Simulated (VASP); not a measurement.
# TiPd (P4/mmm) in VASP: notebook

One crystal, TiPd, is run at these levels: r2SCAN; tasks: single point.

All numbers are computed with VASP 6.6.1; they aren't measurements. Logs are shortened: lines on timing, memory, paths and dates and some standing lists are left out, and cuts for length are marked.

**1. The cell of the first run**

The structure is tetragonal, space group P4/mmm (No. 123). The conventional cell has a = 3.275 Å, b = 3.275 Å, c = 3.180 Å, α = 90.00°, β = 90.00°, γ = 90.00°. Ti (site symmetry 4/mmm) is surrounded by 8 Pd at 2.81 Å and 2 Ti at 3.18 Å. Around Pd (site symmetry 4/mmm) lie 8 Ti at 2.81 Å and 2 Pd at 3.18 Å.

**2. Single point, r2SCAN (strain +0.030 along x and y, +0.000 along z, atoms carried along)**

POSCAR

```
TiPd
1.0
    3.2754000000      0.0000000000      0.0000000000
    0.0000000000      3.2754000000      0.0000000000
    0.0000000000      0.0000000000      3.1800000000
Ti Pd
1 1
Direct
    0.5000000000      0.5000000000      0.5000000000
    0.0000000000      0.0000000000      0.0000000000
```

INCAR.step1

```
SYSTEM = TiPd
PREC = Accurate ; ENCUT = 520
ISMEAR = 0 ; SIGMA = 0.15
LREAL = .FALSE. ; LASPH = .TRUE.
NELM = 60 ; NBANDS = 18
GGA = PE ; ALGO = Normal
EDIFF = 1E-4 ; LWAVE = .TRUE.
LCHARG = .FALSE.
```

INCAR.step2

```
SYSTEM = TiPd
PREC = Accurate ; ENCUT = 520
EDIFF = 1E-6 ; ISMEAR = 0
SIGMA = 0.15 ; LREAL = .FALSE.
LASPH = .TRUE. ; NELM = 60
ALGO = Normal ; ISIF = 2
LWAVE = .FALSE. ; LCHARG = .FALSE.
METAGGA = R2SCAN ; LMIXTAU = .TRUE.
NBANDS = 18 ; ISTART = 1
```

KPOINTS

```
regular mesh
0
G
  16 16 16
  0 0 0
```

Potentials or basis: VASP PAW PBE potentials, release 64 (Ti_sv, Pd).

Run with:

```console
cat potpaw_PBE.64/Ti_sv/POTCAR potpaw_PBE.64/Pd/POTCAR > POTCAR
cp INCAR.step1 INCAR
mpirun -np 1 vasp_std > vasp.out
cp INCAR.step2 INCAR
mpirun -np 1 vasp_std > vasp.out
```

OUTCAR:

```text
SYSTEM = TiPd
   PREC = Accurate
   ENCUT = 520
   EDIFF = 1E-6
   ISMEAR = 0
   LREAL = .FALSE.
   LASPH = .TRUE.
   NELM = 60
   ISIF = 2
   METAGGA = R2SCAN
   ISTART = 1

 ion  position               nearest neighbor table
   1  0.500  0.500  0.500-   2 2.81   2 2.81   2 2.81   2 2.81   2 2.81   2 2.81   2 2.81   2 2.81

   2  0.000  0.000  0.000-   1 2.81   1 2.81   1 2.81   1 2.81   1 2.81   1 2.81   1 2.81   1 2.81

  LATTYP: Found a simple tetragonal cell.
 ALAT       =     3.2754000000
 C/A-ratio  =     0.9708737864

  Lattice vectors:

 A1 = (   3.2754000000,   0.0000000000,   0.0000000000)
 A2 = (   0.0000000000,   3.2754000000,   0.0000000000)
 A3 = (   0.0000000000,   0.0000000000,   3.1800000000)

Analysis of symmetry for initial positions (statically):
=====================================================================
 Subroutine PRICEL returns:
 Original cell was already a primitive cell.

 Routine SETGRP: Setting up the symmetry group for a
 simple tetragonal supercell.

 Subroutine GETGRP returns: Found 16 space group operations
 (whereof 16 operations were pure point group operations)
 out of a pool of 16 trial point group operations.

The static configuration has the point symmetry D_4h.

Analysis of symmetry for dynamics (positions and initial velocities):
=====================================================================
 Subroutine PRICEL returns:
 Original cell was already a primitive cell.

 Routine SETGRP: Setting up the symmetry group for a
 simple tetragonal supercell.

 Subroutine GETGRP returns: Found 16 space group operations
 (whereof 16 operations were pure point group operations)
 out of a pool of 16 trial point group operations.

The dynamic configuration has the point symmetry D_4h.

 Subroutine INISYM returns: Found 16 space group operations
 (whereof 16 operations are pure point group operations),
 and found     1 'primitive' translations

----------------------------------------------------------------------------------------

                                     Primitive cell

  volume of cell :      34.1158

  direct lattice vectors                    reciprocal lattice vectors
     3.275400000  0.000000000  0.000000000     0.305306222  0.000000000  0.000000000
     0.000000000  3.275400000  0.000000000     0.000000000  0.305306222  0.000000000
     0.000000000  0.000000000  3.180000000     0.000000000  0.000000000  0.314465409

  length of vectors
     3.275400000  3.275400000  3.180000000     0.305306222  0.305306222  0.314465409

  position of ions in fractional coordinates (direct lattice)
     0.500000000  0.500000000  0.500000000
     0.000000000  0.000000000  0.000000000

  ion indices of the primitive-cell ions
   primitive index   ion index
                 1           1
                 2           2

----------------------------------------------------------------------------------------

 KPOINTS: regular mesh

Automatic generation of k-mesh.
 Grid dimensions read from file:
 generate k-points for:   16   16   16

 Generating k-lattice:

  Cartesian coordinates                     Fractional coordinates (reciprocal lattice)
     0.019081639  0.000000000  0.000000000     0.062500000  0.000000000  0.000000000
     0.000000000  0.019081639  0.000000000     0.000000000  0.062500000  0.000000000
     0.000000000  0.000000000  0.019654088     0.000000000  0.000000000  0.062500000

  Length of vectors
     0.019081639  0.019081639  0.019654088

  Shift w.r.t. Gamma in fractional coordinates (k-lattice)
     0.000000000  0.000000000  0.000000000

 Subroutine IBZKPT returns following result:
 ===========================================

 Found    405 irreducible k-points:

 Following reciprocal coordinates:
            Coordinates               Weight
  0.000000  0.000000  0.000000      1.000000
  0.062500  0.000000  0.000000      4.000000
  0.125000  0.000000  0.000000      4.000000
  0.187500  0.000000  0.000000      4.000000
  0.250000  0.000000  0.000000      4.000000
  0.312500  0.000000  0.000000      4.000000
[... 16 lines left out ...]
  0.437500  0.125000  0.000000      8.000000
  0.500000  0.125000  0.000000      4.000000
 [... further k-points ...]
   k-points           NKPTS =    405   k-points in BZ     NKDIM =    405   number of bands    NBANDS=     18
   number of dos      NEDOS =    301   number of ions     NIONS =      2
   total plane-waves  NPLWV =  13824
   dimension x,y,z NGX =    24 NGY =   24 NGZ =   24
   dimension x,y,z NGXF=    48 NGYF=   48 NGZF=   48
   ions per type =               1   1
   NGX,Y,Z   is equivalent  to a cutoff of  12.18, 12.18, 12.55 a.u.
   NGXF,Y,Z  is equivalent  to a cutoff of  24.36, 24.36, 25.09 a.u.
 SYSTEM =  TiPd
   PREC   = accura    normal or accurate (medium, high low for compatibility)
   ISTART =      1    job   : 0-new  1-cont  2-samecut
   ICHARG =      0    charge: 1-file 2-atom 10-const
   ISPIN  =      1    spin polarized calculation?
   LNONCOLLINEAR =      F non collinear calculations
   LSORBIT =      F    spin-orbit coupling
   LASPH  =      T    aspherical Exc in radial PAW
   ENCUT  =  520.0 eV  38.22 Ry    6.18 a.u.   6.09  6.09  5.91*2*pi/ulx,y,z
   NELM   =     60;   NELMIN=  2; NELMDL=  0     # of ELM steps
   EDIFF  = 0.1E-05   stopping-criterion for ELM
   LREAL  =      F    real-space projection
   EDIFFG = 0.1E-04   stopping-criterion for IOM
   NSW    =      0    number of steps for IOM
   IBRION =     -1    ionic relax: 0-MD 1-quasi-New 2-CG
   NFREE  =      0    steps in history (QN), initial steepest desc. (CG)
   ISIF   =      2    stress and relaxation
   ISYM   =      2    0-nonsym 1-usesym 2-fastsym
   POTIM  = 0.5000    time-step for ionic-motion
   TEBEG  =    0.0;   TEEND  =   0.0 temperature during run
   PSTRESS=    0.0 pullay stress
   NELECT =      22.0000    total number of electrons
   NUPDOWN=      -1.0000    fix difference up-down
   EMIN   =  10.00;   EMAX   =-10.00  energy-range for DOS
   EFERMI =   0.00;   METHOD = LEGACY
   ISMEAR =     0;   SIGMA  =   0.15  broadening in eV -4-tet -1-fermi 0-gaus
   EFERMI_NEDOS =   21; number of points for ismear=-14 and -15
   IALGO  =     38    algorithm
   IMIX   =      4    mixing-type and parameters
     AMIX     =   0.40;   BMIX     =  1.00
     AMIX_MAG =   1.60;   BMIX_MAG =  1.00
  volume/ion in A,a.u.               =      17.06       115.11
  Fermi-wavevector in a.u.,A,eV,Ry     =   1.414372  2.672776 27.217767  2.000449
  Thomas-Fermi vector in A             =   2.535921
   LORBIT       =      0    0 simple, 1 ext, 2 COOP (PROOUT), +10 PAW based schemes
   METAGGA = R2SCAN    functional components
   LHFCALC =     F    Hartree Fock is set to
   AEXX    =    0.0000 exact exchange contribution
   IVDW    =     0    specifies the selected vdW correction
   LEPSILON=     F    determine dielectric tensor
   LRPA    =     F    only Hartree local field effects (RPA)
 non-spin polarized calculation
 Gauss-broadening in eV      SIGMA  =   0.15
  energy-cutoff  :      520.00
  volume of cell :       34.12
 maximum number of plane-waves:       939
   NGX = 13   NGY = 13   NGZ = 11

 number of electron      22.0000002 magnetization

 Free energy of the ion-electron system (eV)
  ---------------------------------------------------
  ext. energy  EPLUGINS =         0.00000000
  ---------------------------------------------------
  free energy    TOTEN  =       -36.76658586 eV

  energy without entropy =      -36.73232412  energy(sigma->0) =      -36.74945499

 E-fermi :   8.8536     XC(G=0): -12.9526

 val. band max:        8.8528516203   @ k =   0.4375   0.2500   0.3125
 cond. band min:       8.8558987757   @ k =   0.1875   0.0625   0.4375
 fundamental gap:      0.0030471554
 Fermi energy:         8.8536385729

 k-point     1 :       0.0000    0.0000    0.0000
  band No.  band energies     occupation
      1     -51.2835      2.00000
      2     -26.4028      2.00000
      3     -26.4028      2.00000
      4     -26.3575      2.00000
      5       1.4546      2.00000
      6       3.8688      2.00000
[... 10 lines left out ...]
     17      16.5070      0.00000
     18      17.4214      0.00000

 k-point     2 :       0.0625    0.0000    0.0000
  band No.  band energies     occupation
      1     -51.2831      2.00000
      2     -26.4073      2.00000
      3     -26.4026      2.00000
      4     -26.3573      2.00000
      5       1.5230      2.00000
      6       3.9014      2.00000
[... 10 lines left out ...]
     17      16.6840      0.00000
     18      17.5846      0.00000

 k-point     3 :       0.1250    0.0000    0.0000
  band No.  band energies     occupation
      1     -51.2821      2.00000
      2     -26.4202      2.00000
      3     -26.4018      2.00000
      4     -26.3565      2.00000
      5       1.7248      2.00000
      6       3.9790      2.00000
[... 10 lines left out ...]
     17      17.1789      0.00000
     18      18.0481      0.00000

 k-point     4 :       0.1875    0.0000    0.0000
  band No.  band energies     occupation
      1     -51.2804      2.00000
      2     -26.4395      2.00000
      3     -26.4007      2.00000
      4     -26.3554      2.00000
      5       2.0494      2.00000
      6       4.0924      2.00000
[... 10 lines left out ...]
     17      17.9163      0.00000
     18      18.7523      0.00000

 k-point     5 :       0.2500    0.0000    0.0000
  band No.  band energies     occupation
      1     -51.2785      2.00000
      2     -26.4621      2.00000
      3     -26.3995      2.00000
      4     -26.3541      2.00000
      5       2.4756      2.00000
      6       4.2358      2.00000
[... 10 lines left out ...]
     17      18.8255      0.00000
     18      19.6359      0.00000

 k-point     6 :       0.3125    0.0000    0.0000
  band No.  band energies     occupation
      1     -51.2766      2.00000
      2     -26.4847      2.00000
      3     -26.3982      2.00000
      4     -26.3528      2.00000
      5       2.9634      2.00000
      6       4.3931      2.00000
[... 10 lines left out ...]
     17      19.8537      0.00000
     18      20.6481      0.00000

 k-point     7 :       0.3750    0.0000    0.0000
  band No.  band energies     occupation
      1     -51.2749      2.00000
      2     -26.5037      2.00000
      3     -26.3971      2.00000
      4     -26.3517      2.00000
      5       3.4388      2.00000
      6       4.5410      2.00000
[... 10 lines left out ...]
     17      20.9579      0.00000
     18      21.7443      0.00000

 k-point     8 :       0.4375    0.0000    0.0000
  band No.  band energies     occupation
      1     -51.2738      2.00000
      2     -26.5164      2.00000
      3     -26.3964      2.00000
      4     -26.3509      2.00000
      5       3.7880      2.00000
      6       4.6496      2.00000
[... 10 lines left out ...]
     17      22.0808      0.00000
     18      22.8631      0.00000
[... 229 lines left out ...]
     17      16.6405      0.00000
     18      19.1981      0.00000

 k-point    20 :       0.2500    0.1250    0.0000
  band No.  band energies     occupation
      1     -51.2771      2.00000
      2     -26.4603      2.00000
      3     -26.4159      2.00000
      4     -26.3528      2.00000
      5       2.6938      2.00000
      6       4.3068      2.00000
[... 10 lines left out ...]
     17      17.3820      0.00000
     18      19.9979      0.00000

 k-point    21 :       0.3125    0.1250    0.0000
  band No.  band energies     occupation
      1     -51.2753      2.00000
      2     -26.4825      2.00000
      3     -26.4143      2.00000
      4     -26.3514      2.00000
      5       3.1437      2.00000
      6       4.4413      2.00000
[... 10 lines left out ...]
     17      18.2021      0.00000
     18      20.9368      0.00000

 k-point    22 :       0.3750    0.1250    0.0000
  band No.  band energies     occupation
      1     -51.2737      2.00000
      2     -26.5013      2.00000
      3     -26.4130      2.00000
      4     -26.3502      2.00000
      5       3.5751      2.00000
      6       4.5696      2.00000
[... 10 lines left out ...]
     17      19.0456      0.00000
     18      21.9736      0.00000

 k-point    23 :       0.4375    0.1250    0.0000
  band No.  band energies     occupation
      1     -51.2726      2.00000
      2     -26.5138      2.00000
      3     -26.4121      2.00000
      4     -26.3494      2.00000
      5       3.8977      2.00000
      6       4.6770      2.00000
[... 10 lines left out ...]
     17      19.8629      0.00000
     18      21.8110      0.00000

 k-point    24 :       0.5000    0.1250    0.0000
  band No.  band energies     occupation
      1     -51.2722      2.00000
      2     -26.5182      2.00000
      3     -26.4118      2.00000
      4     -26.3491      2.00000
      5       4.0206      2.00000
      6       4.7456      2.00000
[... 10 lines left out ...]
     17      20.3927      0.00000
     18      21.2818      0.00000

 [... further k-points ...]

------------------------ aborting loop because EDIFF is reached ----------------------------------------

  FORCE on cell =-STRESS in cart. coord.  units (eV):
  Direction    XX          YY          ZZ          XY          YZ          ZX
  --------------------------------------------------------------------------------------
  -------------------------------------------------------------------------------------
  Total       -2.2954019     -2.2954019     -2.4251024      0.0000000      0.0000000     -0.0000000
  in kB     -107.7986989   -107.7986989   -113.8898059      0.0000000      0.0000000     -0.0000000
  external PRESSURE =    -109.8290679 kB  Pullay stress =       0.0000000 kB

 VOLUME and BASIS-vectors are now :
 -----------------------------------------------------------------------------
  energy-cutoff  :      520.00
  volume of cell :       34.12
      direct lattice vectors                 reciprocal lattice vectors
     3.275400000  0.000000000  0.000000000     0.305306222  0.000000000  0.000000000
     0.000000000  3.275400000  0.000000000     0.000000000  0.305306222  0.000000000
     0.000000000  0.000000000  3.180000000     0.000000000  0.000000000  0.314465409

 POSITION                                       TOTAL-FORCE (eV/Angst)
 -----------------------------------------------------------------------------------
      1.63770      1.63770      1.59000         0.000000      0.000000      0.000000
      0.00000      0.00000      0.00000         0.000000      0.000000      0.000000
 -----------------------------------------------------------------------------------
    total drift:                                0.000000      0.000000     -0.000000

  FREE ENERGIE OF THE ION-ELECTRON SYSTEM (eV)
  ---------------------------------------------------
  free  energy   TOTEN  =       -36.7665858608 eV

  energy  without entropy=      -36.7323241152  energy(sigma->0) =      -36.74945499
```

Wall time 2.9 min (1 thread of Intel Xeon 6975P-C (Granite Rapids), shared host); peak memory 0.36 GiB.

Results:

| Item | Value |
| --- | --- |
| Free energy | -36.7666 eV |
| Pressure | -11.0 GPa |
| Band gap on the k mesh | none (metal or under the smearing width) |

Stress tensor (GPa, compression positive):
```
-10.78   0.00   0.00
  0.00 -10.78   0.00
  0.00   0.00 -11.39
```

Caveat: the PAW data sets were made with another functional, which shifts forces and pressure a little.

(Part 1 of 3 ends here.)
